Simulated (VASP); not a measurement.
# Li3As: NMR shieldings, part 5 of 5

Aim: NMR shielding tensors and field gradients of Li3As. The cell has space group P6_3/mmc. The start is a cell from a database of measured crystal structures.

VASP 6.6.1, plane waves and PAW; the level of theory is named at each step.

So far. Step 2 (Ground state): The cell has a gap of 0.811 eV on this mesh and a pressure of -2.9 GPa, which holds the misfit of the given cell and coordinates with this functional, and any error of cutoff, mesh and data sets. Spin-orbit coupling is left out, which can shift or reorder these edges. Forces of up to 0.46 eV/Å remain in these settings, with PBE data sets under LDA.

The database entry behind the starting cell is an old determination (1937), so it need not match the best structure at ambient conditions.

**4. Cell stretched (continued)**

Level of this step: chemical shifts by linear response (GIPAW), LDA; plane waves and PAW (As, Li_sv) (VASP).

Parts of OUTCAR (step 4):

```text
  LATTYP: Found a hexagonal cell.
 ALAT       =     4.4447303046
 C/A-ratio  =     1.7802598586

 Found     64 irreducible k-points:

   ENCUT  =  700.0 eV  51.45 Ry    7.17 a.u.   9.59  9.59 17.07*2*pi/ulx,y,z

   NELECT =      28.0000    total number of electrons

  Total       -4.0212982     -4.0212982     -2.2168719      0.0000000      0.0000000     -0.0000000
  in kB      -47.5911922    -47.5911922    -26.2361988      0.0000000      0.0000000     -0.0000000
  external PRESSURE =     -40.4728611 kB  Pullay stress =       0.0000000 kB

  energy-cutoff  :      700.00
  volume of cell :      135.38
      direct lattice vectors                 reciprocal lattice vectors
     4.444730305  0.000000000  0.000000000     0.224985529  0.129895456  0.000000000
    -2.222365152  3.849249357  0.000000000     0.000000000  0.259790912  0.000000000
     0.000000000  0.000000000  7.912774944     0.000000000  0.000000000  0.126377915

 POSITION                                       TOTAL-FORCE (eV/Angst)
 -----------------------------------------------------------------------------------
     -0.00000      2.56617      1.97819         0.000000      0.000000      0.000000
      2.22237      1.28308      5.93458        -0.000000      0.000000      0.000000
      0.00000      0.00000      1.97819         0.000000      0.000000      0.000000
      0.00000      0.00000      5.93458        -0.000000      0.000000      0.000000
     -0.00000      2.56617      4.72393        -0.000000      0.000000     -0.441912
      2.22237      1.28308      0.76754         0.000000     -0.000000     -0.441912
     -0.00000      2.56617      7.14524        -0.000000      0.000000      0.441912
      2.22237      1.28308      3.18885         0.000000     -0.000000      0.441912
 -----------------------------------------------------------------------------------
    total drift:                                0.000000     -0.000000      0.000000

 Electric field gradients after diagonalization (V/A^2)
 (convention: |V_zz| > |V_xx| > |V_yy|)
----------------------------------------------------------------------
 ion       V_xx      V_yy      V_zz     asymmetry (V_yy - V_xx)/ V_zz
----------------------------------------------------------------------
   1     -13.791   -13.791    27.582       0.000
   2     -13.791   -13.791    27.582       0.000
   3      -0.867    -0.861     1.728       0.004
   4      -0.867    -0.861     1.728       0.004
   5      -0.041    -0.039     0.081       0.027
   6      -0.041    -0.039     0.081       0.027
   7      -0.041    -0.039     0.081       0.027
   8      -0.041    -0.039     0.081       0.027
----------------------------------------------------------------------

  ORBITAL MAGNETIC SUSCEPTIBILITY, excluding core contribution
 -------------------------------------------------------------
  Approximate magnetic susceptibility, pGv (10^-6 cm^3/mole)
     1        -56.361485          0.000000          0.000000
     2          0.000000        -56.251191          0.000000
     3          0.000000          0.000000        -63.807015
 -------------------------------------------------------------
  Approximate magnetic susceptibility, vGv (10^-6 cm^3/mole)
     1        -67.360404          0.000000          0.000000
     2          0.000000        -67.149459          0.000000
     3          0.000000         -0.000000        -74.528278

  BDIR labels direction of applied magnetic field (i.e. B0)
  For BDIR==1, B0 along x-axis, etc.
  Induced field listed along cartesian directions for each BDIR
 ------------------------------------------------------------------------------------------
                 EXCLUDING G=0 CONTRIBUTION              INCLUDING G=0 CONTRIBUTION
 ------------------------------------------------------------------------------------------
  ion  BDIR            X           Y           Z                X           Y           Z
          (   iso_shield        span        skew ) (   iso_shield        span        skew )
 ------------------------------------------------------------------------------------------
    1     1    1642.5745      0.0000      0.0000        1649.9395      0.0000      0.0000
          2       0.0000   1642.5807      0.0000           0.0000   1649.9343      0.0000
          3       0.0000      0.0000   2124.1050           0.0000      0.0000   2132.2350
          (    1803.0867    481.5305      1.0000 ) (    1810.7030    482.3007      1.0000 )

    2     1    1642.5745      0.0000      0.0000        1649.9395      0.0000      0.0000
          2       0.0000   1642.5807      0.0000           0.0000   1649.9343      0.0000
          3       0.0000      0.0000   2124.1050           0.0000      0.0000   2132.2350
          (    1803.0867    481.5305      1.0000 ) (    1810.7030    482.3007      1.0000 )

    3     1      75.9109      0.0000      0.0000          83.2758      0.0000      0.0000
          2       0.0000     75.9110     -0.0000           0.0000     83.2647     -0.0000
          3      -0.0000     -0.0000     64.3035          -0.0000     -0.0000     72.4335
          (      72.0418     11.6075     -1.0000 ) (      79.6580     10.8423     -0.9979 )

    4     1      75.9109      0.0000      0.0000          83.2758      0.0000      0.0000
          2       0.0000     75.9110     -0.0000           0.0000     83.2647     -0.0000
          3      -0.0000     -0.0000     64.3035          -0.0000     -0.0000     72.4335
          (      72.0418     11.6075     -1.0000 ) (      79.6580     10.8423     -0.9979 )

    5     1      73.0993     -0.0000     -0.0000          80.4642     -0.0000     -0.0000
          2      -0.0000     73.0992     -0.0000          -0.0000     80.4528     -0.0000
          3      -0.0000     -0.0000     77.2823          -0.0000     -0.0000     85.4123
          (      74.4936      4.1831      1.0000 ) (      82.1098      4.9595      0.9954 )

    6     1      73.0993     -0.0000      0.0000          80.4642     -0.0000      0.0000
          2       0.0000     73.0992      0.0000           0.0000     80.4528      0.0000
          3       0.0000      0.0000     77.2823           0.0000      0.0000     85.4123
          (      74.4936      4.1831      1.0000 ) (      82.1098      4.9595      0.9954 )

    7     1      73.0993     -0.0000      0.0000          80.4642     -0.0000      0.0000
          2       0.0000     73.0992      0.0000           0.0000     80.4528      0.0000
          3       0.0000      0.0000     77.2823           0.0000      0.0000     85.4123
          (      74.4936      4.1831      1.0000 ) (      82.1098      4.9595      0.9954 )

    8     1      73.0993     -0.0000     -0.0000          80.4642     -0.0000     -0.0000
          2      -0.0000     73.0992     -0.0000          -0.0000     80.4528     -0.0000
          3      -0.0000     -0.0000     77.2823          -0.0000     -0.0000     85.4123
          (      74.4936      4.1831      1.0000 ) (      82.1098      4.9595      0.9954 )
 ------------------------------------------------------------------------------------------

[... 5 parts as in an earlier step ...]

[... 3 further parts left out ...]
```

This step gave:

```yaml
free_energy_toten: -28.91 eV
fermi_energy: 1.866 eV
pressure: -4.047 GPa
gap_on_the_k_mesh: 0.9607 eV
least_direct_gap_on_the_k_mesh: 1.617 eV
```

Valence and core; the G = 0 term is that of a spherical sample. NMR shielding, by row:

| atom | isotropic shielding (ppm) | span (ppm) | skew | isotropic shielding without the G = 0 term (ppm) |
| --- | --- | --- | --- | --- |
| As1 | 1811 | 482.3 | 1 | 1803 |
| As2 | 1811 | 482.3 | 1 | 1803 |
| Li3 | 79.66 | 10.84 | -0.9979 | 72.04 |
| Li4 | 79.66 | 10.84 | -0.9979 | 72.04 |
| Li5 | 82.11 | 4.96 | 0.9954 | 74.49 |
| Li6 | 82.11 | 4.96 | 0.9954 | 74.49 |
| Li7 | 82.11 | 4.96 | 0.9954 | 74.49 |
| Li8 | 82.11 | 4.96 | 0.9954 | 74.49 |

Ordered as |Vzz| ≥ |Vxx| ≥ |Vyy|, the program's way. Electric field gradients, by row:

| atom | Vxx (V/Å²) | Vyy (V/Å²) | Vzz (V/Å²) | asymmetry |
| --- | --- | --- | --- | --- |
| As1 | -13.79 | -13.79 | 27.58 | 0 |
| As2 | -13.79 | -13.79 | 27.58 | 0 |
| Li3 | -0.867 | -0.861 | 1.728 | 0.004 |
| Li4 | -0.867 | -0.861 | 1.728 | 0.004 |
| Li5 | -0.041 | -0.039 | 0.081 | 0.027 |
| Li6 | -0.041 | -0.039 | 0.081 | 0.027 |
| Li7 | -0.041 | -0.039 | 0.081 | 0.027 |
| Li8 | -0.041 | -0.039 | 0.081 | 0.027 |

Against the first shielding run the largest change is -22.8 ppm, on As1.

**5. Cell strained**

A strained cell shows how shieldings follow the geometry.

INCAR reads:

```
SYSTEM = Li3As
PREC = Accurate
ENCUT = 700
EDIFF = 1E-09
NELM = 100
ISMEAR = 0
SIGMA = 0.01
LREAL = .FALSE.
ALGO = Normal
GGA = CA
NBANDS = 22
LWAVE = .FALSE.
LCHARG = .FALSE.
KPAR = 8
LCHIMAG = .TRUE.
LEFG = .TRUE.
DQ = 0.001
ICHIBARE = 1
LNMR_SYM_RED = .TRUE.
```

POSCAR reads:

```
Li3As
1.0
    4.4055570000      0.0481550000     -0.0107110000
   -2.1610750000      3.7367400000     -0.0060530000
   -0.0190680000     -0.0234530000      7.8576560000
As Li
2 6
Direct
    0.3333333333      0.6666666667      0.2500000000
    0.6666666667      0.3333333333      0.7500000000
    0.0000000000      0.0000000000      0.2500000000
    0.0000000000      0.0000000000      0.7500000000
    0.3333333333      0.6666666667      0.5970000000
    0.6666666667      0.3333333333      0.0970000000
    0.3333333333      0.6666666667      0.9030000000
    0.6666666667      0.3333333333      0.4030000000
```

KPOINTS reads:

```
Automatic mesh
0
Gamma
11 11 6
0 0 0
```

Potentials, in the order of the species: As and Li_sv (LDA family, release 64).

Run with:

```
> mpirun -np 8 vasp_std
```

The log of the run:

```text
[... set-up lines as in an earlier step ...]
 entering main loop
       N       E                     dE             d eps       ncg     rms          rms(c)
DAV:   1     0.172702201305E+03    0.17270E+03   -0.14106E+04 16016   0.154E+03
DAV:   2     0.431362880567E+00   -0.17227E+03   -0.16339E+03 17454   0.359E+02
DAV:   3    -0.259808610372E+02   -0.26412E+02   -0.26207E+02 27352   0.784E+01
DAV:   4    -0.295077034716E+02   -0.35268E+01   -0.34976E+01 25560   0.383E+01
[...]
DAV:  15    -0.290124653742E+02    0.19418E-08   -0.73997E-09 21642   0.453E-04    0.766E-04
DAV:  16    -0.290124653718E+02    0.24838E-08   -0.67874E-09 20016   0.333E-04    0.168E-04
DAV:  17    -0.290124653719E+02   -0.10164E-09   -0.11458E-09 14532   0.189E-04
ion   1
     0.0000000    -0.2020520     0.0199222    -0.7236406     0.0165892    -0.1323773
     0.0000490    -0.2020520     0.0199222    -0.7236406     0.0165892    -0.1323773
     0.0000675    -0.2020520     0.0199222    -0.7236406     0.0165892    -0.1323773
     0.0000929    -0.2020520     0.0199222    -0.7236406     0.0165892    -0.1323773
     0.0001280    -0.2020520     0.0199222    -0.7236406     0.0165892    -0.1323773

     0.0000000   -10.2164538     1.1168316   -30.3021318     0.9308601    -6.6789539
     0.0000490   -10.2160683     1.1167903   -30.3009486     0.9308257    -6.6787018
     0.0000675   -10.2158515     1.1167671   -30.3002783     0.9308063    -6.6785599
     0.0000929   -10.2154996     1.1167295   -30.2991879     0.9307750    -6.6783297
     0.0001280   -10.2149315     1.1166689   -30.2974226     0.9307246    -6.6779581

ion   2
     0.0000000    -0.2020520     0.0199222    -0.7236406     0.0165892    -0.1323773
     0.0000490    -0.2020520     0.0199222    -0.7236406     0.0165892    -0.1323773
     0.0000675    -0.2020520     0.0199222    -0.7236406     0.0165892    -0.1323773
     0.0000929    -0.2020520     0.0199222    -0.7236406     0.0165892    -0.1323773
     0.0001280    -0.2020520     0.0199222    -0.7236406     0.0165892    -0.1323773

     0.0000000   -10.2164538     1.1168316   -30.3021318     0.9308601    -6.6789539
     0.0000490   -10.2160683     1.1167903   -30.3009486     0.9308257    -6.6787018
     0.0000675   -10.2158515     1.1167671   -30.3002783     0.9308063    -6.6785599
     0.0000929   -10.2154996     1.1167295   -30.2991879     0.9307750    -6.6783297
     0.0001280   -10.2149315     1.1166689   -30.2974226     0.9307246    -6.6779581

ion   3
     0.0000000    -0.0805719    -0.0059359    -1.4303207    -0.0043347    -0.0531167
     0.0000222    -0.0805719    -0.0059359    -1.4303207    -0.0043347    -0.0531167
     0.0000306    -0.0805719    -0.0059359    -1.4303207    -0.0043347    -0.0531167
     0.0000422    -0.0805719    -0.0059359    -1.4303207    -0.0043347    -0.0531167
     0.0000581    -0.0805719    -0.0059359    -1.4303206    -0.0043347    -0.0531167

[...]
DAV:   6    -0.107510999808E+04    0.68212E-12   -0.18845E-10 15370   0.103E-04
       N       E                     dE             d eps       ncg     rms
RMM:   1    -0.980314417486E+02   -0.98031E+02   -0.81466E+02 30879   0.121E+02
RMM:   2    -0.101800109519E+03   -0.37687E+01   -0.12724E+01 32480   0.199E+01
RMM:   3    -0.102009933965E+03   -0.20982E+00   -0.14323E+00 32506   0.742E+00
RMM:   4    -0.102033490301E+03   -0.23556E-01   -0.22986E-01 34989   0.323E+00
[...]
RMM:  10    -0.102035934902E+03   -0.32538E-07   -0.12383E-07 30649   0.998E-04
RMM:  11    -0.102035934906E+03   -0.39874E-08   -0.19486E-08 25218   0.324E-04
RMM:  12    -0.102035934907E+03   -0.49658E-09   -0.17805E-09 20794   0.111E-04
BDIR= 1  IDIR= 2  IQ=  0
DAV:   1    -0.107512459331E+04   -0.10751E+04   -0.30309E-10 13780   0.123E-04
DAV:   2    -0.107512459331E+04   -0.30468E-10   -0.13958E-10 13438   0.739E-05
       N       E                     dE             d eps       ncg     rms
RMM:   1    -0.980480176832E+02   -0.98048E+02   -0.81476E+02 30877   0.121E+02
RMM:   2    -0.101815767441E+03   -0.37677E+01   -0.12736E+01 32480   0.199E+01
RMM:   3    -0.102024443614E+03   -0.20868E+00   -0.14244E+00 32487   0.742E+00
RMM:   4    -0.102048022846E+03   -0.23579E-01   -0.23003E-01 34977   0.324E+00
[...]
RMM:  10    -0.102050473617E+03   -0.31994E-07   -0.11994E-07 30621   0.987E-04
RMM:  11    -0.102050473621E+03   -0.38587E-08   -0.18866E-08 25219   0.320E-04
RMM:  12    -0.102050473621E+03   -0.49283E-09   -0.18180E-09 20786   0.111E-04
BDIR= 1  IDIR= 2  IQ=  1
DAV:   1    -0.107513906247E+04   -0.10751E+04   -0.26308E-02 19494   0.974E-01
DAV:   2    -0.107513918434E+04   -0.12187E-03   -0.12187E-03 20290   0.229E-01
DAV:   3    -0.107513918872E+04   -0.43850E-05   -0.43850E-05 26740   0.361E-02
DAV:   4    -0.107513918876E+04   -0.37840E-07   -0.37853E-07 21622   0.445E-03
DAV:   5    -0.107513918876E+04   -0.16619E-08   -0.16581E-08 26756   0.722E-04
DAV:   6    -0.107513918876E+04   -0.88676E-11   -0.19117E-10 15288   0.103E-04
       N       E                     dE             d eps       ncg     rms
RMM:   1    -0.980415948875E+02   -0.98042E+02   -0.81471E+02 30879   0.121E+02
RMM:   2    -0.101828790184E+03   -0.37872E+01   -0.12803E+01 32482   0.199E+01
RMM:   3    -0.102037814153E+03   -0.20902E+00   -0.14191E+00 32474   0.742E+00
RMM:   4    -0.102061399348E+03   -0.23585E-01   -0.23027E-01 34975   0.324E+00
[...]
RMM:  10    -0.102063846208E+03   -0.32365E-07   -0.12144E-07 30584   0.989E-04
RMM:  11    -0.102063846212E+03   -0.38514E-08   -0.18665E-08 25202   0.319E-04
RMM:  12    -0.102063846213E+03   -0.49002E-09   -0.18087E-09 20808   0.112E-04
BDIR= 1  IDIR= 3  IQ= -1
DAV:   1    -0.107511823543E+04   -0.10751E+04   -0.28537E-02 19458   0.970E-01
DAV:   2    -0.107511835335E+04   -0.11792E-03   -0.11792E-03 20196   0.217E-01
DAV:   3    -0.107511835730E+04   -0.39509E-05   -0.39510E-05 26672   0.353E-02
DAV:   4    -0.107511835734E+04   -0.31192E-07   -0.31188E-07 21166   0.389E-03
DAV:   5    -0.107511835734E+04   -0.15957E-08   -0.15881E-08 27264   0.677E-04
DAV:   6    -0.107511835734E+04   -0.18645E-10   -0.17580E-10 15276   0.957E-05
       N       E                     dE             d eps       ncg     rms
RMM:   1    -0.984665315583E+02   -0.98467E+02   -0.82366E+02 31353   0.122E+02
RMM:   2    -0.102113430350E+03   -0.36469E+01   -0.12146E+01 32910   0.200E+01
```

Wall time 29 min (8 MPI ranks of AMD EPYC 7R43, shared host).

The run was cut off at its time limit.

More ranks or a longer limit would be the way on.

**6. What came out**

| Item | Value |
| --- | --- |
| As, isotropic shielding | 1833.5 ppm |
| Li, isotropic shielding | 79.2, 81.9 ppm |

What this shows: At LDA, in the first shielding run, the isotropic shieldings are As 1833.5 ppm; Li 79.2, 81.9 ppm. In the first shielding run the widest tensor is that of As1, with a span (largest less smallest principal value) of 524 ppm. The largest field gradient of that run is Vzz = 30.8 V/Å² at As1. Shifts were not obtained, since a shift is the shielding of a reference compound, computed alike, less these values; differences between sites of one element need no reference, and the more shielded site has the lower shift. The G = 0 term is the part set by the sample's shape, taken here for a sphere. No finer mesh was run, so convergence in it isn't shown. VASP's guide advises NLSPLINE for shieldings, which this input doesn't set; the effect wasn't tested. The run «cell strained» ended without a result (time limit). The cell has space group P6_3/mmc. The given cell is kept, although it stands at -3.0 GPa at LDA and ENCUT = 700 eV, which holds the mismatch of the given cell with this functional, any error of the entry itself and any basis-set error. The atoms weren't relaxed and carry forces of up to 0.46 eV/Å at LDA in the first shielding run, so the numbers belong to the given coordinates, and a relaxation would change them.

[Lines on the potential files, build, host, timing and source positions are cut from VASP's logs without a mark.]

[Logs are printed without paths, hosts, clocks, repeated set-up lines and the standing remarks that a program may print on its own settings, such as how far it seeks lower states.]

[Hosts, paths, dates, database ids (printed as entryN), source tags and the programs' standing remarks are cut or masked in the printed files.]
